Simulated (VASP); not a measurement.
# TaAgO3 (P4/mmm) in VASP: further runs

Runs on TaAgO3. Level: PBEsol. Tasks: single point.

Program: VASP 6.6.1. These are calculated values, not measurements. Logs are shortened: lines on timing, memory, paths and dates and some standing lists are left out, and cuts for length are marked.

## 1. The cell of the first run

It takes space group P4/mmm (No. 123, tetragonal). The conventional cell has a = 3.764 Å, b = 3.764 Å, c = 4.516 Å, α = 90.00°, β = 90.00°, γ = 90.00°. Ta (site symmetry 4/mmm) has 6 O at 1.88 to 2.26 Å within 2.5 Å. Ag (site symmetry 4/mmm) has 12 O at 2.66 to 2.94 Å and 8 Ta at 3.49 Å within 3.5 Å. Within 3.0 Å of O (site symmetry 4/mmm) lie 2 Ta at 2.26 Å and 4 Ag at 2.66 Å and 8 O at 2.94 Å. Within 2.5 Å of O (site symmetry mmm) lie 2 Ta at 1.88 Å.

## 2. Single point, PBEsol

Contents of INCAR:

```
PREC     = Accurate       # precision mode
ENCUT    = 520            # plane-wave cutoff, eV
EDIFF    = 1E-6           # SCF threshold, eV
ISMEAR   = 0              # smearing method
SIGMA    = 0.05           # smearing width, eV
LREAL    = F              # projectors in reciprocal space
LASPH    = T              # aspherical terms in the spheres
NELM     = 60             # most SCF steps
ALGO     = Normal         # electronic algorithm
ISIF     = 2              # what is computed and relaxed
LWAVE    = F              # write WAVECAR
LCHARG   = F              # write CHGCAR
GGA      = PS             # functional
NBANDS   = 28             # bands
```

Contents of KPOINTS:

```
regular mesh
0
Gamma
  8 8 8
```

Contents of POSCAR:

```
TaAgO3
1.0
    3.7635512628      0.0000000000      0.0000000000
    0.0000000000      3.7635512628      0.0000000000
    0.0000000000      0.0000000000      4.5162615154
Ta Ag O
1 1 3
Direct
    0.0000000000      0.0000000000      0.0000000000
    0.5000000000      0.5000000000      0.5000000000
    0.0000000000      0.0000000000      0.5000000000
    0.0000000000      0.5000000000      0.0000000000
    0.5000000000      0.0000000000      0.0000000000
```

Potentials or basis: VASP PAW PBE potentials, release 64 (Ta_pv, Ag, O).

Command:

```
> cat potpaw_PBE.64/Ta_pv/POTCAR potpaw_PBE.64/Ag/POTCAR potpaw_PBE.64/O/POTCAR > POTCAR
> mpirun -np 1 vasp_std > vasp.out
```

OUTCAR:

```text
PREC = Accurate
   ENCUT = 520
   EDIFF = 1E-6
   ISMEAR = 0
   LREAL = F
   LASPH = T
   NELM = 60
   ISIF = 2
   GGA = PS

 ion  position               nearest neighbor table
   1  0.000  0.000  0.000-   4 1.88   5 1.88   4 1.88   5 1.88   3 2.26   3 2.26   2 3.49   2 3.49
                             2 3.49   2 3.49   2 3.49   2 3.49   2 3.49   2 3.49
   2  0.500  0.500  0.500-   3 2.66   3 2.66   3 2.66   3 2.66   1 3.49   1 3.49   1 3.49   1 3.49
                             1 3.49   1 3.49   1 3.49   1 3.49
   3  0.000  0.000  0.500-   1 2.26   1 2.26   2 2.66   2 2.66   2 2.66   2 2.66
   4  0.000  0.500  0.000-   1 1.88   1 1.88
   5  0.500  0.000  0.000-   1 1.88   1 1.88

  LATTYP: Found a simple tetragonal cell.
 ALAT       =     3.7635512628
 C/A-ratio  =     1.2000000000

  Lattice vectors:

 A1 = (   3.7635512628,   0.0000000000,   0.0000000000)
 A2 = (   0.0000000000,   3.7635512628,   0.0000000000)
 A3 = (   0.0000000000,   0.0000000000,   4.5162615154)

Analysis of symmetry for initial positions (statically):
=====================================================================
 Subroutine PRICEL returns:
 Original cell was already a primitive cell.

 Routine SETGRP: Setting up the symmetry group for a
 simple tetragonal supercell.

 Subroutine GETGRP returns: Found 16 space group operations
 (whereof 16 operations were pure point group operations)
 out of a pool of 16 trial point group operations.

The static configuration has the point symmetry D_4h.

Analysis of symmetry for dynamics (positions and initial velocities):
=====================================================================
 Subroutine PRICEL returns:
 Original cell was already a primitive cell.

 Routine SETGRP: Setting up the symmetry group for a
 simple tetragonal supercell.

 Subroutine GETGRP returns: Found 16 space group operations
 (whereof 16 operations were pure point group operations)
 out of a pool of 16 trial point group operations.

The dynamic configuration has the point symmetry D_4h.

 Subroutine INISYM returns: Found 16 space group operations
 (whereof 16 operations are pure point group operations),
 and found     1 'primitive' translations

----------------------------------------------------------------------------------------

                                     Primitive cell

  volume of cell :      63.9698

  direct lattice vectors                    reciprocal lattice vectors
     3.763551263  0.000000000  0.000000000     0.265706491  0.000000000  0.000000000
     0.000000000  3.763551263  0.000000000     0.000000000  0.265706491  0.000000000
     0.000000000  0.000000000  4.516261515     0.000000000  0.000000000  0.221422076

  length of vectors
     3.763551263  3.763551263  4.516261515     0.265706491  0.265706491  0.221422076

  position of ions in fractional coordinates (direct lattice)
     0.000000000  0.000000000  0.000000000
     0.500000000  0.500000000  0.500000000
     0.000000000  0.000000000  0.500000000
     0.000000000  0.500000000  0.000000000
     0.500000000  0.000000000  0.000000000

  ion indices of the primitive-cell ions
   primitive index   ion index
                 1           1
                 2           2
                 3           3
                 4           4
                 5           5

----------------------------------------------------------------------------------------

 KPOINTS: regular mesh

Automatic generation of k-mesh.
 Grid dimensions read from file:
 generate k-points for:    8    8    8

 Generating k-lattice:

  Cartesian coordinates                     Fractional coordinates (reciprocal lattice)
     0.033213311  0.000000000  0.000000000     0.125000000  0.000000000  0.000000000
     0.000000000  0.033213311  0.000000000     0.000000000  0.125000000  0.000000000
     0.000000000  0.000000000  0.027677759     0.000000000  0.000000000  0.125000000

  Length of vectors
     0.033213311  0.033213311  0.027677759

  Shift w.r.t. Gamma in fractional coordinates (k-lattice)
     0.000000000  0.000000000  0.000000000

 Subroutine IBZKPT returns following result:
 ===========================================

 Found     75 irreducible k-points:

 Following reciprocal coordinates:
            Coordinates               Weight
  0.000000  0.000000  0.000000      1.000000
  0.125000  0.000000  0.000000      4.000000
  0.250000  0.000000  0.000000      4.000000
  0.375000  0.000000  0.000000      4.000000
  0.500000  0.000000  0.000000      2.000000
  0.125000  0.125000  0.000000      4.000000
[... 16 lines left out ...]
  0.375000  0.125000  0.125000     16.000000
  0.500000  0.125000  0.125000      8.000000
 [... further k-points ...]
   k-points           NKPTS =     75   k-points in BZ     NKDIM =     75   number of bands    NBANDS=     28
   number of dos      NEDOS =    301   number of ions     NIONS =      5
   total plane-waves  NPLWV =  28224
   dimension x,y,z NGX =    28 NGY =   28 NGZ =   36
   dimension x,y,z NGXF=    56 NGYF=   56 NGZF=   72
   ions per type =               1   1   3
   NGX,Y,Z   is equivalent  to a cutoff of  12.37, 12.37, 13.25 a.u.
   NGXF,Y,Z  is equivalent  to a cutoff of  24.74, 24.74, 26.50 a.u.
 SYSTEM =  unknown system
   PREC   = accura    normal or accurate (medium, high low for compatibility)
   ISTART =      0    job   : 0-new  1-cont  2-samecut
   ICHARG =      2    charge: 1-file 2-atom 10-const
   ISPIN  =      1    spin polarized calculation?
   LNONCOLLINEAR =      F non collinear calculations
   LSORBIT =      F    spin-orbit coupling
   LASPH  =      T    aspherical Exc in radial PAW
   ENCUT  =  520.0 eV  38.22 Ry    6.18 a.u.   7.00  7.00  8.40*2*pi/ulx,y,z
   NELM   =     60;   NELMIN=  2; NELMDL= -5     # of ELM steps
   EDIFF  = 0.1E-05   stopping-criterion for ELM
   LREAL  =      F    real-space projection
   EDIFFG = 0.1E-04   stopping-criterion for IOM
   NSW    =      0    number of steps for IOM
   IBRION =     -1    ionic relax: 0-MD 1-quasi-New 2-CG
   NFREE  =      0    steps in history (QN), initial steepest desc. (CG)
   ISIF   =      2    stress and relaxation
   ISYM   =      2    0-nonsym 1-usesym 2-fastsym
   POTIM  = 0.5000    time-step for ionic-motion
   TEBEG  =    0.0;   TEEND  =   0.0 temperature during run
   PSTRESS=    0.0 pullay stress
   NELECT =      40.0000    total number of electrons
   NUPDOWN=      -1.0000    fix difference up-down
   EMIN   =  10.00;   EMAX   =-10.00  energy-range for DOS
   EFERMI =   0.00;   METHOD = LEGACY
   ISMEAR =     0;   SIGMA  =   0.05  broadening in eV -4-tet -1-fermi 0-gaus
   EFERMI_NEDOS =   21; number of points for ismear=-14 and -15
   IALGO  =     38    algorithm
   IMIX   =      4    mixing-type and parameters
     AMIX     =   0.40;   BMIX     =  1.00
     AMIX_MAG =   1.60;   BMIX_MAG =  1.00
  volume/ion in A,a.u.               =      12.79        86.34
  Fermi-wavevector in a.u.,A,eV,Ry     =   1.399920  2.645465 26.664374  1.959776
  Thomas-Fermi vector in A             =   2.522932
   LORBIT       =      0    0 simple, 1 ext, 2 COOP (PROOUT), +10 PAW based schemes
   GGA     = PS    functional components
   LHFCALC =     F    Hartree Fock is set to
   AEXX    =    0.0000 exact exchange contribution
   IVDW    =     0    specifies the selected vdW correction
   LEPSILON=     F    determine dielectric tensor
   LRPA    =     F    only Hartree local field effects (RPA)
 non-spin polarized calculation
 Gauss-broadening in eV      SIGMA  =   0.05
  energy-cutoff  :      520.00
  volume of cell :       63.97
 maximum number of plane-waves:      1748
 NGX is ok and might be reduce to    28
   NGX = 13   NGY = 13   NGZ = 17

 number of electron      39.9999965 magnetization

 Free energy of the ion-electron system (eV)
  ---------------------------------------------------
  ext. energy  EPLUGINS =         0.00000000
  ---------------------------------------------------
  free energy    TOTEN  =       -40.19019546 eV

  energy without entropy =      -40.19019546  energy(sigma->0) =      -40.19019546

 E-fermi :   4.1940     XC(G=0): -11.5408

 val. band max:        3.9663000706   @ k =   0.5000   0.0000   0.0000
 cond. band min:       4.5202716196   @ k =   0.0000   0.0000   0.0000
 fundamental gap:      0.5539715490
 Fermi energy:         4.1940474832

 k-point     1 :       0.0000    0.0000    0.0000
  band No.  band energies     occupation
      1     -31.3011      2.00000
      2     -31.3011      2.00000
      3     -31.1579      2.00000
      4     -15.3034      2.00000
      5     -14.6823      2.00000
      6     -12.9820      2.00000
[... 20 lines left out ...]
     27      13.4183      0.00000
     28      15.0635      0.00000

 k-point     2 :       0.1250    0.0000    0.0000
  band No.  band energies     occupation
      1     -31.3286      2.00000
      2     -31.2999      2.00000
      3     -31.1567      2.00000
      4     -15.1880      2.00000
      5     -14.5608      2.00000
      6     -12.9696      2.00000
[... 20 lines left out ...]
     27      13.3639      0.00000
     28      14.2968      0.00000

 k-point     3 :       0.2500    0.0000    0.0000
  band No.  band energies     occupation
      1     -31.3941      2.00000
      2     -31.2972      2.00000
      3     -31.1539      2.00000
      4     -15.0358      2.00000
      5     -14.0882      2.00000
      6     -12.9398      2.00000
[... 20 lines left out ...]
     27      13.1416      0.00000
     28      13.2671      0.00000

 k-point     4 :       0.3750    0.0000    0.0000
  band No.  band energies     occupation
      1     -31.4583      2.00000
      2     -31.2945      2.00000
      3     -31.1511      2.00000
      4     -14.9707      2.00000
      5     -13.4213      2.00000
      6     -12.9138      2.00000
[... 578 lines left out ...]
     27      12.6614      0.00000
     28      13.6819      0.00000

 k-point    23 :       0.3750    0.1250    0.1250
  band No.  band energies     occupation
      1     -31.4569      2.00000
      2     -31.3218      2.00000
      3     -31.1523      2.00000
      4     -14.7357      2.00000
      5     -13.4080      2.00000
      6     -12.8664      2.00000
[... 20 lines left out ...]
     27      12.6378      0.00000
     28      14.1964      0.00000

 k-point    24 :       0.5000    0.1250    0.1250
  band No.  band energies     occupation
      1     -31.4831      2.00000
      2     -31.3207      2.00000
      3     -31.1511      2.00000
      4     -14.7177      2.00000
      5     -13.0650      2.00000
      6     -12.8692      2.00000
[... 20 lines left out ...]
     27      12.6781      0.00000
     28      14.3212      0.00000

 [... further k-points ...]

------------------------ aborting loop because EDIFF is reached ----------------------------------------

  FORCE on cell =-STRESS in cart. coord.  units (eV):
  Direction    XX          YY          ZZ          XY          YZ          ZX
  --------------------------------------------------------------------------------------
  -------------------------------------------------------------------------------------
  Total        7.6570180      7.6570180    -10.1109673      0.0000000      0.0000000      0.0000000
  in kB      191.7765485    191.7765485   -253.2378018      0.0000000      0.0000000      0.0000000
  external PRESSURE =      43.4384317 kB  Pullay stress =       0.0000000 kB

 VOLUME and BASIS-vectors are now :
 -----------------------------------------------------------------------------
  energy-cutoff  :      520.00
  volume of cell :       63.97
      direct lattice vectors                 reciprocal lattice vectors
     3.763551263  0.000000000  0.000000000     0.265706491  0.000000000  0.000000000
     0.000000000  3.763551263  0.000000000     0.000000000  0.265706491  0.000000000
     0.000000000  0.000000000  4.516261515     0.000000000  0.000000000  0.221422076

 POSITION                                       TOTAL-FORCE (eV/Angst)
 -----------------------------------------------------------------------------------
      0.00000      0.00000      0.00000         0.000000      0.000000      0.000000
      1.88178      1.88178      2.25813         0.000000      0.000000      0.000000
      0.00000      0.00000      2.25813         0.000000      0.000000      0.000000
      0.00000      1.88178      0.00000         0.000000      0.000000      0.000000
      1.88178      0.00000      0.00000         0.000000      0.000000      0.000000
 -----------------------------------------------------------------------------------
    total drift:                                0.000000      0.000000     -0.000000

  FREE ENERGIE OF THE ION-ELECTRON SYSTEM (eV)
  ---------------------------------------------------
  free  energy   TOTEN  =       -40.1901954605 eV

  energy  without entropy=      -40.1901954605  energy(sigma->0) =      -40.19019546
```

Wall time 3.3 min (1 thread of Oxide Virtual Turin-like, shared host); peak memory 0.23 GiB.

What came out:

```
Free energy            : -40.1902 eV
Pressure               : 4.3 GPa
Band gap on the k mesh : 0.55 eV (least direct gap 1.19 eV)
```

Stress tensor (GPa, compression positive):
```
 19.18   0.00   0.00
  0.00  19.18   0.00
  0.00   0.00 -25.32
```

Caveat: the stress differs along the axes, from -25 to 19 GPa; the PAW data sets were made with another functional, which shifts forces and pressure a little; spin-orbit coupling is left out, which moves the levels of the heavy elements.

[end of part 1 of 2]
